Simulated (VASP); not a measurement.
# B2O: interstitial H from one void to a neighbouring one, part 2 of 5

How hard is this move in B2O: interstitial H from one void to a neighbouring one? Both ends are relaxed first, then a band of images between them. The start is a cell from a database of measured crystal structures.

VASP 6.6.1, plane waves and PAW; the level of theory is named at each step.

So far. Step 2 (Relax the host): The run ended after 32 ionic steps, 1.789 eV below its first step, once forces and stress met EDIFFG = -0.02. Step 2 (Relax the host): An edge changed by 24 % against the database cell. In a metal the coarse mesh may share the blame.

### Step 3. Relax the start

This step: PBEsol; plane waves and PAW (O, B, H) (VASP 6.6.1).

System of this step: B16HO8. The cell holds 25 atoms: 8 O, 16 B and 1 H. Cell: a = 5.113 Å, b = 5.113 Å, c = 8.711 Å, α = 90.0°, β = 90.0°, γ = 120.0°. It derives from B2O. Nearest the centre at fractional (0.000, 0.250, 0.167): H25 at 1.26 Å, B15 at 1.41 Å, O7 at 1.68 Å, B9 at 1.84 Å, B14 at 2.28 Å, B13 at 2.28 Å, B21 at 2.39 Å, B22 at 2.41 Å.

A path needs two true minima; the start is relaxed with symmetry off.

INCAR

```
SYSTEM = B16HO8
PREC = Normal
ENCUT = 400
EDIFF = 1E-05
NELM = 120
ISMEAR = 1
SIGMA = 0.15
LREAL = Auto
ALGO = Fast
GGA = PS
NBANDS = 66
LORBIT = 11
LWAVE = .FALSE.
LCHARG = .FALSE.
KPAR = 3
LASPH = .TRUE.
IBRION = 2
NSW = 60
ISIF = 2
EDIFFG = -0.05
POTIM = 0.4
MAXMIX = 40
ISYM = 0
```

POSCAR

```
B16HO8
1.0
    5.1131979534      0.0000000000      0.0000000000
   -2.5565989766      4.4281593222      0.0000000000
    0.0000000000      0.0000000000      8.7113320315
O B H
8 16 1
Direct
    0.1698738401      0.3370442123      0.6621387521
    0.1636139791      0.8374224178      0.6624049284
    0.6658787271      0.3359579820      0.6622171220
    0.6678813354      0.8334617039      0.6626352914
    0.3300848373      0.1659308758      0.3375130067
    0.3357653916      0.6668460735      0.3379484454
    0.8296941295      0.1655050452      0.3386385785
    0.8351776788      0.6725113696      0.3409311834
    0.1517961890      0.3248015119      0.9697725007
    0.1654977560      0.8342982625      0.9706726938
    0.6724392312      0.3283108368      0.9693068247
    0.6761172914      0.8362541994      0.9716960538
    0.3276010186      0.1592230538      0.0302107226
    0.3309880380      0.6611232705      0.0282576541
    0.8309180297      0.1623996493      0.0296006329
    0.8337871735      0.6668273936      0.0286638722
    0.0043349135      0.0040249995      0.6001692300
   -0.0015481919      0.5033045436      0.5982813710
    0.5010183993     -0.0048407807      0.6015320960
    0.4971015049      0.4943599640      0.5987119379
    0.0008276559      0.0012320755      0.3983124262
   -0.0038807137      0.5009014334      0.3994958010
    0.5026363713      0.0034304074      0.3967820076
    0.5037606147      0.5055311784      0.3998843128
   -0.0014726847      0.0033975464      0.1672485444
```

KPOINTS

```
Automatic mesh
0
Gamma
4 4 2
0 0 0
```

PAW data sets: O, B and H (PBE family, release 64).

Run with:

```
> mpirun -np 3 vasp_std
```

What it wrote:

```text
[banner, memory and clock lines left out]
running    3 mpi-ranks, on    1 nodes
[...]
[... a notice as in an earlier step ...]

 LDA part: xc-table for (Slater+PW92), standard interpolation
 POSCAR, INCAR and KPOINTS ok, starting setup
[...]
entering main loop
       N       E                     dE             d eps       ncg     rms          rms(c)
DAV:   1     0.344332846460E+03    0.34433E+03   -0.42622E+04  2640   0.112E+03
DAV:   2    -0.154110998353E+03   -0.49844E+03   -0.47101E+03  3270   0.265E+02
DAV:   3    -0.182664923608E+03   -0.28554E+02   -0.28082E+02  3160   0.633E+01
DAV:   4    -0.183079988620E+03   -0.41507E+00   -0.41378E+00  3224   0.793E+00
[...]
RMM:  12    -0.167217914062E+03    0.15670E-03   -0.97511E-04  2779   0.100E-01    0.414E-02
RMM:  13    -0.167217929568E+03   -0.15507E-04   -0.46590E-04  2786   0.731E-02    0.229E-02
RMM:  14    -0.167217924292E+03    0.52768E-05   -0.56027E-05  2291   0.239E-02
   1 F= -.16721792E+03 E0= -.16721245E+03  d E =-.167218E+03
[... from here on, the cycles between the ionic steps are left out ...]
   2 F= -.16763911E+03 E0= -.16763613E+03  d E =-.421186E+00
   6 F= -.16828612E+03 E0= -.16828272E+03  d E =-.190937E+00
  11 F= -.16956687E+03 E0= -.16956461E+03  d E =-.101033E+01
  16 F= -.17083337E+03 E0= -.17083126E+03  d E =-.515462E+00
  21 F= -.17251099E+03 E0= -.17250877E+03  d E =-.298935E+00
  26 F= -.17350665E+03 E0= -.17350183E+03  d E =-.163182E+00
  31 F= -.17401534E+03 E0= -.17401468E+03  d E =-.154590E+00
  36 F= -.17418705E+03 E0= -.17418524E+03  d E =-.510173E-01
  41 F= -.17458120E+03 E0= -.17457886E+03  d E =-.688926E-01
  46 F= -.17538308E+03 E0= -.17537872E+03  d E =-.689323E-01
  51 F= -.17570778E+03 E0= -.17570056E+03  d E =-.493685E-01
  56 F= -.17628648E+03 E0= -.17628598E+03  d E =-.104028E+00
  59 F= -.17653431E+03 E0= -.17653350E+03  d E =-.351860E+00
  60 F= -.17663086E+03 E0= -.17663006E+03  d E =-.965463E-01
[...]
trial-energy change:   -0.096546  1 .order   -0.096507   -0.109431   -0.083584
 step:   1.0282(harm=  1.0883)  dis= 0.11499  next Energy=  -176.765969 (dE=-0.232E+00)
```

It took 37 min on 3 MPI ranks of AMD EPYC 7R43, shared host; peak memory 0.77 GiB.

OUTCAR, selected parts (step 3):

```text
 k-point     1 :       0.0000    0.0000    0.0000
  band No.  band energies     occupation
    ...
     44       2.7315      2.00000
     45       3.6931      2.00000
     46       4.1711      2.00000
     47       5.4816      2.00000
     48       6.6106      1.20536
     49       6.7956     -0.06628
     50       7.1943     -0.00000
     51       7.5362     -0.00000
     52       7.6650     -0.00000
     53       7.8535     -0.00000
    ...

  Total      -20.0182909    -21.9942567      2.0626723     -1.3321707     -1.6054673     -2.0633900
  in kB     -162.6062251   -178.6567629     16.7548444    -10.8210658    -13.0410222    -16.7606745
  external PRESSURE =    -108.1693812 kB  Pullay stress =       0.0000000 kB

 POSITION                                       TOTAL-FORCE (eV/Angst)
 -----------------------------------------------------------------------------------
     -0.02679      1.48465      5.75830         0.146894      0.052086     -0.273858
     -1.29175      3.70249      5.73511        -0.201294     -0.051547      0.132269
      2.54215      1.47250      5.76267        -0.085975      0.232569     -0.069125
      1.25797      3.71725      5.77194         0.104125     -0.264730     -0.208068
      1.25127      0.75677      2.98658        -0.463157     -0.359521     -0.055348
     -0.02763      2.93422      2.97834        -0.138942      0.169255      0.077774
      3.75151      0.73111      2.84963         0.165037     -0.136100     -0.257912
      2.55214      2.95303      2.94742        -0.188131      0.515387     -0.101737
     -0.64685      1.18796      0.02547         0.350373      0.218771      0.593030
     -0.36620      4.25455      0.45512        -0.558084     -0.607765     -0.269467
      2.86209      1.33425      8.60155        -0.057696     -0.177141     -0.030303
      1.28545      4.04207      8.68130         0.211825     -0.001701     -0.173372
      1.06126      1.17142      8.59419         0.176528      0.129799      0.266424
      0.27345      2.62588      0.02834        -0.120556      0.233056     -0.112427
[...]
-----------------------------------------------------------------------------------
    total drift:                                0.005801      0.003547     -0.008517

  FREE ENERGIE OF THE ION-ELECTRON SYSTEM (eV)
  ---------------------------------------------------
  free  energy   TOTEN  =      -176.6308601764 eV

  energy  without entropy=     -176.6284582037  energy(sigma->0) =     -176.63005952

[... 16 further parts left out ...]
[key lines of the parts left out:]
E-fermi :   6.6289
```

Relaxation path (22 of 60):

| step | energy less that of the first step (eV) | largest force (eV/Å) |
| --- | --- | --- |
| 1 | 0.0000 | 2.2243 |
| 4 | -0.6965 | 1.6614 |
| 7 | -1.3386 | 2.4960 |
| 9 | -1.9668 | 3.1854 |
| 12 | -3.0118 | 4.3664 |
| 15 | -3.3807 | 3.6148 |
| 18 | -4.6855 | 2.3190 |
| 21 | -5.2931 | 1.8718 |
| 23 | -5.8238 | 1.2231 |
| 26 | -6.2887 | 1.0911 |
| 29 | -6.6428 | 1.3935 |
| 32 | -6.8737 | 0.8578 |
| 35 | -7.2476 | 2.1325 |
| 38 | -7.3366 | 2.3738 |
| 40 | -7.6213 | 2.2262 |
| 43 | -7.8010 | 1.7871 |
| 46 | -8.1652 | 1.0639 |
| 49 | -8.3601 | 0.8492 |
| 52 | -8.6141 | 1.3458 |
| 54 | -8.8558 | 1.4273 |
| 57 | -9.2732 | 1.4037 |
| 60 | -9.4129 | 1.4314 |

The atoms that moved most (Å):

| atom | dx | dy | dz | length |
| --- | --- | --- | --- | --- |
| H25 | 0.756 | -0.210 | -1.388 | 1.595 |
| B10 | 0.921 | 0.560 | 0.711 | 1.291 |
| B15 | -0.371 | -0.115 | 1.023 | 1.095 |
| B16 | -0.660 | -0.382 | -0.436 | 0.878 |
| B9 | -0.593 | -0.250 | 0.289 | 0.705 |
| B13 | -0.207 | 0.466 | -0.380 | 0.636 |
| B14 | 0.271 | -0.302 | -0.218 | 0.460 |
| B12 | -0.034 | 0.339 | 0.217 | 0.404 |

Final coordinates:

```xyz
25
Lattice="5.1132 0.0000 0.0000 -2.5566 4.4282 0.0000 0.0000 0.0000 8.7113" Properties=species:S:1:pos:R:3 pbc="T T T"
O    -0.0268    1.4846    5.7583
O    -1.2917    3.7025    5.7351
O     2.5422    1.4725    5.7627
O     1.2580    3.7173    5.7719
O     1.2513    0.7568    2.9866
O    -0.0276    2.9342    2.9783
O     3.7515    0.7311    2.8496
O     2.5521    2.9530    2.9474
B    -0.6468    1.1880    8.7368
B    -0.3662    4.2545    9.1664
B     2.8621    1.3343    8.6015
B     1.2855    4.0421    8.6813
B     1.0613    1.1714   -0.1171
B     0.2735    2.6259    0.0283
B     3.4628    0.6046    1.2813
B     1.8987    2.5705   -0.1858
B    -0.0350    0.0252    5.2147
B    -1.3000    2.2015    5.2251
B     2.5591    0.0159    5.2301
B     1.2585    2.2309    5.2346
B     0.0148   -0.0180    3.4920
B    -1.3195    2.2687    3.4928
B     2.4993   -0.0101    3.4958
B     1.2592    2.2158    3.5193
H     0.7401   -0.1949    0.0688
```

The run used up its steps with a largest force of 1.43 eV/Å at its last finished step, so it is continued.

[end of part 2 of 5]

[Lines on the potential files, build, host, timing and source positions are cut from VASP's logs without a mark.]

[Logs are printed without paths, hosts, clocks, repeated set-up lines and the standing remarks that a program may print on its own settings, such as how far it seeks lower states.]

[Hosts, paths, dates, database ids (printed as entryN), source tags and the programs' standing remarks are cut or masked in the printed files.]

[Runs that stopped without an error message from VASP are left out.]
